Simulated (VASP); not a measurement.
## TiSb2: single point with PBEsol

The system is TiSb2.

```xyz
6
Lattice="-3.3300 3.3300 2.9090 3.3300 -3.3300 2.9090 3.3300 3.3300 -2.9090" Properties=species:S:1:pos:R:3 pbc="T T T"
Ti    0.0000    0.0000    1.4545
Ti    0.0000    0.0000    4.3635
Sb    1.0094    4.3394    0.0000
Sb    2.3206    1.0094    0.0000
Sb    2.3206   -1.0094    2.9090
Sb    1.0094    2.3206    2.9090
```

```
Program             : VASP 6.6.1
Task                : single point
Functional          : PBEsol
Potentials or basis : VASP PAW PBE potentials, release 64 (Ti_sv, Sb)
Cutoff              : 520 eV
k mesh              : 6 × 6 × 6
Occupations         : fermi-dirac, width 0.1 eV
Spin                : no spin polarisation
```

The pressure is -2.0 GPa. The largest force is 0.200 eV/Å and the band gap on the k mesh is zero (band 22 reaches 10.12 eV, above the bottom of band 23 at 9.49 eV).

Forces in eV/Å, atoms in the order of the input:
```
Ti   0.000  0.000  0.000
Ti   0.000  0.000  0.000
Sb   0.142  0.142  0.000
Sb  -0.142  0.142  0.000
Sb  -0.142 -0.142  0.000
Sb   0.142 -0.142  0.000
```

Stress tensor (GPa, compression positive):
```
-1.50  0.00  0.00
 0.00 -1.50  0.00
 0.00  0.00 -3.09
```

Levels at points of the mesh, in eV from the Fermi level:
| k point | band 20 | band 21 | band 22 | band 23 | band 24 | band 25 |
| --- | --- | --- | --- | --- | --- | --- |
| (0.00, 0.00, 0.00) | -2.44 | -1.56 | -0.81 | 0.42 | 0.84 | 1.49 |
| (0.50, 0.00, 0.00) | -1.20 | -0.56 | -0.56 | 0.54 | 0.54 | 0.99 |
| (0.50, 0.50, 0.00) | -1.95 | -0.64 | -0.61 | 0.32 | 0.73 | 1.03 |
| (0.50, 0.50, 0.50) | -0.45 | -0.38 | 0.59 | 0.59 | 0.68 | 0.81 |

Wall time 2.3 min on 1 thread of Oxide Virtual Turin-like Processor, with other jobs on the host, peak memory 0.28 GiB.

Caveat: the PAW data sets were made with another functional, which shifts forces and pressure a little; spin-orbit coupling is left out, which moves the levels of the heavy elements.
